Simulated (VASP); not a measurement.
Set up this calculation in VASP 6.6.1, as the native input.

- Task: single point
- Functional: PBEsol
- Potentials or basis: VASP PAW PBE potentials, release 64 (Lu, Cd)
- Cutoff: 520 eV
- k mesh: 8 × 8 × 8
- Occupations: fermi-dirac, width 0.1 eV
- Spin: no spin polarisation
- Dipole correction: no
- Further INCAR settings: ALGO = Normal; EDIFF = 1e-06; NBANDS = 26

The structure of LuCd lies in POSCAR:

```
LuCd
1.0
    3.6085350570      0.0000000000      0.0000000000
    0.0000000000      3.6085350570      0.0000000000
    0.0000000000      0.0000000000      3.6085350570
Lu Cd
1 1
Direct
    0.5000000000      0.5000000000      0.5000000000
    0.0000000000      0.0000000000      0.0000000000
```

One way to write it, as run:

INCAR

```
  ALGO = Normal
  EDIFF = 1E-6
  ENCUT = 520
  GGA = PS
  ISIF = 2
  ISMEAR = -1
  LASPH = T
  LCHARG = F
  LREAL = F
  LWAVE = F
  NBANDS = 26
  NELM = 60
  PREC = Accurate
  SIGMA = 0.1
```

KPOINTS

```
k-points
0
Gamma
  8 8 8
```

Potentials or basis: VASP PAW PBE potentials, release 64 (Lu, Cd).

Run with:

```sh
$ cat potpaw_PBE.64/Lu/POTCAR potpaw_PBE.64/Cd/POTCAR > POTCAR
$ mpirun -np 1 vasp_std > vasp.out
```

Results of the run:

```json
{
  "Pressure": "0.2 GPa",
  "Band gap on the k mesh": "zero (an odd number of electrons rules out a gap without spin polarisation)"
}
```

Caveat: the PAW data sets were made with another functional, which shifts forces and pressure a little; spin-orbit coupling is left out, which moves the levels of the heavy elements.

It took 16 s on 1 thread of Intel(R) Xeon(R) 6975P-C (Granite Rapids), with other jobs on the host, peak memory 0.19 GiB.
